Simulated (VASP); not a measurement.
# MnGa (P-6m2) in VASP: further runs

Runs on MnGa. Level: PBEsol. Tasks: single point.

Program: VASP 6.6.1. These are calculated values, not measurements. Logs are shortened: lines on timing, memory, paths and dates and some standing lists are left out, and cuts for length are marked.

### Step 1. The cell of the first run

It takes space group P-6m2 (No. 187, hexagonal). The conventional cell has a = 2.689 Å, b = 2.689 Å, c = 4.029 Å, α = 90.00°, β = 90.00°, γ = 120.00°. Within 3.4 Å of Mn (site symmetry -6m2) lie 6 Ga at 2.54 Å and 6 Mn at 2.69 Å. Ga (site symmetry -6m2) has 6 Mn at 2.54 Å and 6 Ga at 2.69 Å within 3.4 Å.

### Step 2. Single point, PBEsol, collinear spin, ferromagnetic start

File INCAR:

```
SYSTEM = MnGa
PREC = Accurate
ENCUT = 520
EDIFF = 1E-6
ISMEAR = 0
SIGMA = 0.15
LREAL = .False.
LASPH = .True.
NELM = 150
ALGO = Normal
ISIF = 2
LWAVE = .False.
LCHARG = .True.
ISPIN = 2
MAGMOM = 1.89 0
LORBIT = 11
LMAXMIX = 4
GGA = PS
LELF = .True.
LVHAR = .True.
NBANDS = 24
```

File KPOINTS:

```
regular mesh
0
Gamma
  12 12 8
  0 0 0
```

File POSCAR:

```
MnGa
1.0
    2.6887351975      0.0000000000      0.0000000000
   -1.3443675988      2.3285129851      0.0000000000
    0.0000000000      0.0000000000      4.0286949483
Mn Ga
1 1
Direct
    0.0000000000      0.0000000000      0.0000000000
    0.3333333333      0.6666666667      0.5000000000
```

Potentials or basis: VASP PAW PBE potentials, release 64 (Mn_pv, Ga_d).

The run is started by

```
$ cat potpaw_PBE.64/Mn_pv/POTCAR potpaw_PBE.64/Ga_d/POTCAR > POTCAR
$ mpirun -np 1 vasp_std > vasp.out
```

OUTCAR:

```text
SYSTEM = MnGa
   PREC = Accurate
   ENCUT = 520
   EDIFF = 1E-6
   ISMEAR = 0
   LREAL = .False.
   LASPH = .True.
   NELM = 150
   ISIF = 2
   ISPIN = 2
   LORBIT = 11
   GGA = PS

 ion  position               nearest neighbor table
   1  0.000  0.000  0.000-   2 2.54   2 2.54   2 2.54   2 2.54   2 2.54   2 2.54
   2  0.333  0.667  0.500-   1 2.54   1 2.54   1 2.54   1 2.54   1 2.54   1 2.54

  LATTYP: Found a hexagonal cell.
 ALAT       =     2.6887351975
 C/A-ratio  =     1.4983606240

  Lattice vectors:

 A1 = (   2.6887351975,   0.0000000000,   0.0000000000)
 A2 = (  -1.3443675988,   2.3285129851,   0.0000000000)
 A3 = (   0.0000000000,   0.0000000000,   4.0286949483)

Analysis of symmetry for initial positions (statically):
=====================================================================
 Subroutine PRICEL returns:
 Original cell was already a primitive cell.

 Routine SETGRP: Setting up the symmetry group for a
 hexagonal supercell.

 Subroutine GETGRP returns: Found 12 space group operations
 (whereof 12 operations were pure point group operations)
 out of a pool of 24 trial point group operations.

The static configuration has the point symmetry D_3h.

Analysis of symmetry for dynamics (positions and initial velocities):
=====================================================================
 Subroutine PRICEL returns:
 Original cell was already a primitive cell.

 Routine SETGRP: Setting up the symmetry group for a
 hexagonal supercell.

 Subroutine GETGRP returns: Found 12 space group operations
 (whereof 12 operations were pure point group operations)
 out of a pool of 24 trial point group operations.

The dynamic configuration has the point symmetry D_3h.

Analysis of structural, dynamic, and magnetic symmetry:
=====================================================================
 Subroutine PRICEL returns:
 Original cell was already a primitive cell.

 Routine SETGRP: Setting up the symmetry group for a
 hexagonal supercell.

 Subroutine GETGRP returns: Found 12 space group operations
 (whereof 12 operations were pure point group operations)
 out of a pool of 24 trial point group operations.

The overall configuration has the point symmetry D_3h.

 Subroutine INISYM returns: Found 12 space group operations
 (whereof 12 operations are pure point group operations),
 and found     1 'primitive' translations

----------------------------------------------------------------------------------------

                                     Primitive cell
[... 114 lines left out ...]
  Thomas-Fermi vector in A             =   2.742132
   LORBIT       =     11    0 simple, 1 ext, 2 COOP (PROOUT), +10 PAW based schemes
   GGA     = PS    functional components
   LHFCALC =     F    Hartree Fock is set to
   AEXX    =    0.0000 exact exchange contribution
   IVDW    =     0    specifies the selected vdW correction
   LEPSILON=     F    determine dielectric tensor
   LRPA    =     F    only Hartree local field effects (RPA)
 spin polarized calculation
 Gauss-broadening in eV      SIGMA  =   0.15
  energy-cutoff  :      520.00
  volume of cell :       25.22
 maximum number of plane-waves:       711
 NGX is ok and might be reduce to    20
   NGX =  9   NGY =  9   NGZ = 15

 number of electron      26.0000017 magnetization       1.6875150

 Free energy of the ion-electron system (eV)
  ---------------------------------------------------
  ext. energy  EPLUGINS =         0.00000000
  ---------------------------------------------------
  free energy    TOTEN  =       -13.16925082 eV

  energy without entropy =      -13.15435249  energy(sigma->0) =      -13.16180165

 E-fermi :   8.8782     XC(G=0): -13.2616

 val. band max:        8.8713811878   @ k =   0.3333   0.0000   0.1250
 cond. band min:       8.8837041448   @ k =   0.3333   0.0000   0.2500
 fundamental gap:      0.0123229570
 Fermi energy:         8.8781541870

 spin component 1

 k-point     1 :       0.0000    0.0000    0.0000
  band No.  band energies     occupation
      1     -39.7095      1.00000
      2     -39.4560      1.00000
      3     -39.4560      1.00000
      4      -6.0569      1.00000
      5      -5.9749      1.00000
      6      -5.9749      1.00000
[... 637 lines left out ...]
     23      28.3035      0.00000
     24      32.8738      0.00000

 [... further k-points ...]

 spin component 2

 k-point     1 :       0.0000    0.0000    0.0000
  band No.  band energies     occupation
      1     -37.6725      1.00000
      2     -37.6725      1.00000
      3     -37.6423      1.00000
      4      -6.0853      1.00000
      5      -5.9906      1.00000
      6      -5.9906      1.00000
[... 637 lines left out ...]
     23      28.6671      0.00000
     24      33.1663      0.00000

 [... further k-points ...]

------------------------ aborting loop because EDIFF is reached ----------------------------------------

  FORCE on cell =-STRESS in cart. coord.  units (eV):
  Direction    XX          YY          ZZ          XY          YZ          ZX
  --------------------------------------------------------------------------------------
  -------------------------------------------------------------------------------------
  Total        0.0841985      0.0841985      0.0328227     -0.0000000     -0.0000000      0.0000000
  in kB        5.3484002      5.3484002      2.0849423     -0.0000000     -0.0000000      0.0000000
  external PRESSURE =       4.2605809 kB  Pullay stress =       0.0000000 kB

 VOLUME and BASIS-vectors are now :
 -----------------------------------------------------------------------------
  energy-cutoff  :      520.00
  volume of cell :       25.22
      direct lattice vectors                 reciprocal lattice vectors
     2.688735197  0.000000000  0.000000000     0.371922085  0.214729316  0.000000000
    -1.344367599  2.328512985  0.000000000     0.000000000  0.429458631  0.000000000
     0.000000000  0.000000000  4.028694948     0.000000000  0.000000000  0.248219340

 POSITION                                       TOTAL-FORCE (eV/Angst)
 -----------------------------------------------------------------------------------
      0.00000      0.00000      0.00000        -0.000000     -0.000000      0.000000
     -0.00000      1.55234      2.01435         0.000000      0.000000      0.000000
 -----------------------------------------------------------------------------------
    total drift:                               -0.000002      0.000001     -0.000000

  FREE ENERGIE OF THE ION-ELECTRON SYSTEM (eV)
  ---------------------------------------------------
  free  energy   TOTEN  =       -13.1692508201 eV

  energy  without entropy=      -13.1543524893  energy(sigma->0) =      -13.16180165

 total charge

# of ion       s       p       d       tot
------------------------------------------
    1        0.324   6.317   5.141  11.781
    2        0.919   0.914  10.034  11.866
--------------------------------------------------
tot          1.242   7.230  15.175  23.647

 magnetization (x)

# of ion       s       p       d       tot
------------------------------------------
    1        0.003  -0.005   1.766   1.763
    2       -0.031  -0.055   0.007  -0.080
--------------------------------------------------
tot         -0.029  -0.061   1.773   1.683
```

OSZICAR:

```text
N       E                     dE             d eps       ncg     rms          rms(c)
DAV:   1     0.179483673141E+03    0.17948E+03   -0.12961E+04 10440   0.193E+03
DAV:   2    -0.362803842549E+01   -0.18311E+03   -0.17467E+03  9496   0.391E+02
DAV:   3    -0.148796044268E+02   -0.11252E+02   -0.11176E+02 10320   0.887E+01
DAV:   4    -0.150282707357E+02   -0.14867E+00   -0.14864E+00 10280   0.107E+01
DAV:   5    -0.150314697538E+02   -0.31990E-02   -0.31990E-02 12048   0.149E+00    0.138E+01
DAV:   6    -0.150519173920E+02   -0.20448E-01   -0.29535E+01 10000   0.379E+01    0.128E+01
DAV:   7    -0.132383095388E+02    0.18136E+01   -0.15023E+01 10280   0.254E+01    0.272E+00
DAV:   8    -0.131747537849E+02    0.63556E-01   -0.18278E-01 10360   0.319E+00    0.108E+00
DAV:   9    -0.131700414310E+02    0.47124E-02   -0.15791E-02 11344   0.818E-01    0.487E-01
DAV:  10    -0.131693940473E+02    0.64738E-03   -0.51073E-03 10448   0.491E-01    0.186E-01
DAV:  11    -0.131692406287E+02    0.15342E-03   -0.10261E-03 10912   0.231E-01    0.661E-02
DAV:  12    -0.131692479630E+02   -0.73342E-05   -0.70702E-05 10008   0.606E-02    0.264E-02
DAV:  13    -0.131692490738E+02   -0.11109E-05   -0.26515E-06  9304   0.107E-02    0.124E-02
DAV:  14    -0.131692504883E+02   -0.14145E-05   -0.10173E-06  5504   0.856E-03    0.255E-03
DAV:  15    -0.131692508201E+02   -0.33186E-06   -0.21612E-07  4992   0.406E-03
   1 F= -.13169251E+02 E0= -.13161802E+02  d E =-.148983E-01  mag=     1.6876
```

Run time: 45 s. Hardware: 1 thread of AMD EPYC 9R45 (Zen 5), shared host; peak memory 0.18 GiB.

Results:

```
Free energy                                           : -13.1693 eV
Pressure                                              : 0.4 GPa
Net moment                                            : 1.69 μB per cell
Site moments                                          : Mn +1.76; Ga -0.08 μB
Valence electrons inside the program's atomic spheres : Mn 11.78; Ga 11.87
```

Stress tensor (GPa, compression positive):
```
0.53 0.00 0.00
0.00 0.53 0.00
0.00 0.00 0.21
```

Levels at points of the mesh, in eV from the Fermi level:
Spin up:
```
           k point  band 12  band 13  band 14  band 15  band 16  band 17
(0.00, 0.00, 0.00)    -1.37    -1.37    -0.56    -0.56     3.67    14.82
(0.50, 0.00, 0.00)    -2.71    -0.90     0.55     1.55     5.49     6.42
(0.00, 0.00, 0.50)    -1.31    -1.31    -0.62    -0.62    11.29    13.13
(0.50, 0.00, 0.50)    -1.21    -1.16    -0.29     0.55     1.52     5.04
```
Spin down:
```
           k point  band 10  band 11  band 12  band 13  band 14  band 15
(0.00, 0.00, 0.00)    -2.73    -2.18     0.02     0.02     1.50     1.50
(0.50, 0.00, 0.00)    -4.48    -2.09    -1.63     1.09     2.14     2.86
(0.00, 0.00, 0.50)    -6.88    -1.03     0.09     0.09     1.42     1.42
(0.50, 0.00, 0.50)    -3.63    -2.71    -0.37     0.45     0.65     2.14
```

Caveat: the PAW data sets were made with another functional, which shifts forces and pressure a little.

### Step 3. Single point, PBEsol, collinear spin, ferromagnetic start

File INCAR:

```
PREC     = Accurate       # precision mode
ENCUT    = 520            # plane-wave cutoff, eV
EDIFF    = 1E-7           # SCF threshold, eV
ISMEAR   = 0              # smearing method
SIGMA    = 0.1            # smearing width, eV
LREAL    = False          # projectors in reciprocal space
LASPH    = True           # aspherical terms in the spheres
NELM     = 150            # most SCF steps
ALGO     = Fast           # electronic algorithm
ISIF     = 2              # what is computed and relaxed
LWAVE    = False          # write WAVECAR
LCHARG   = True           # write CHGCAR
ISPIN    = 2              # spin polarisation
MAGMOM   = 2.66 0         # initial moments
LORBIT   = 11             # projections on sites
LMAXMIX  = 4              # l up to which the mixer works
GGA      = PS             # functional
LELF     = True           # ELF
LVHAR    = True         
NBANDS   = 24             # bands
```

File KPOINTS:

```
regular mesh
0
Gamma
  18 18 10
```

POSCAR is that of step 2.

Potentials or basis: VASP PAW PBE potentials, release 64 (Mn_pv, Ga_d).

The run is started by

```
$ cat potpaw_PBE.64/Mn_pv/POTCAR potpaw_PBE.64/Ga_d/POTCAR > POTCAR
$ mpirun -np 1 vasp_std > vasp.out
```

Wall time 2.4 min (1 thread of AMD EPYC 9R45 (Zen 5), shared host); peak memory 0.28 GiB.

It converged, with:

```yaml
Free_energy: -13.1645 eV
Pressure: 0.3 GPa
Net_moment: 1.68 μB per cell
Site_moments: Mn +1.75; Ga -0.08 μB
Valence_electrons_inside_the_program's_atomic_spheres: Mn 11.78; Ga 11.87
```

Levels at points of the mesh, in eV from the Fermi level:
Spin up:
```
           k point  band 11  band 12  band 13  band 14  band 15  band 16  band 17  band 18
(0.00, 0.00, 0.00)    -2.29    -1.36    -1.36    -0.56    -0.56     3.68    14.83    14.83
(0.50, 0.00, 0.00)    -3.37    -2.70    -0.90     0.55     1.56     5.49     6.43     7.99
(0.00, 0.00, 0.50)    -2.20    -1.31    -1.31    -0.62    -0.62    11.30    13.14    15.05
(0.50, 0.00, 0.50)    -3.56    -1.20    -1.16    -0.28     0.55     1.52     5.05    10.03
```
Spin down:
```
           k point  band 8  band 9  band 10  band 11  band 12  band 13  band 14  band 15  band 16  band 17
(0.00, 0.00, 0.00)  -14.53  -11.76    -2.73    -2.17     0.01     0.01     1.50     1.50     4.53    14.87
(0.50, 0.00, 0.00)  -14.43   -5.31    -4.48    -2.09    -1.64     1.08     2.13     2.85     5.87     6.54
(0.00, 0.00, 0.50)  -14.53  -10.51    -6.88    -1.03     0.08     0.08     1.42     1.42    11.47    13.52
(0.50, 0.00, 0.50)  -14.43   -5.00    -3.63    -2.71    -0.37     0.44     0.65     2.13     2.89     5.96
```

Caveat: the PAW data sets were made with another functional, which shifts forces and pressure a little.
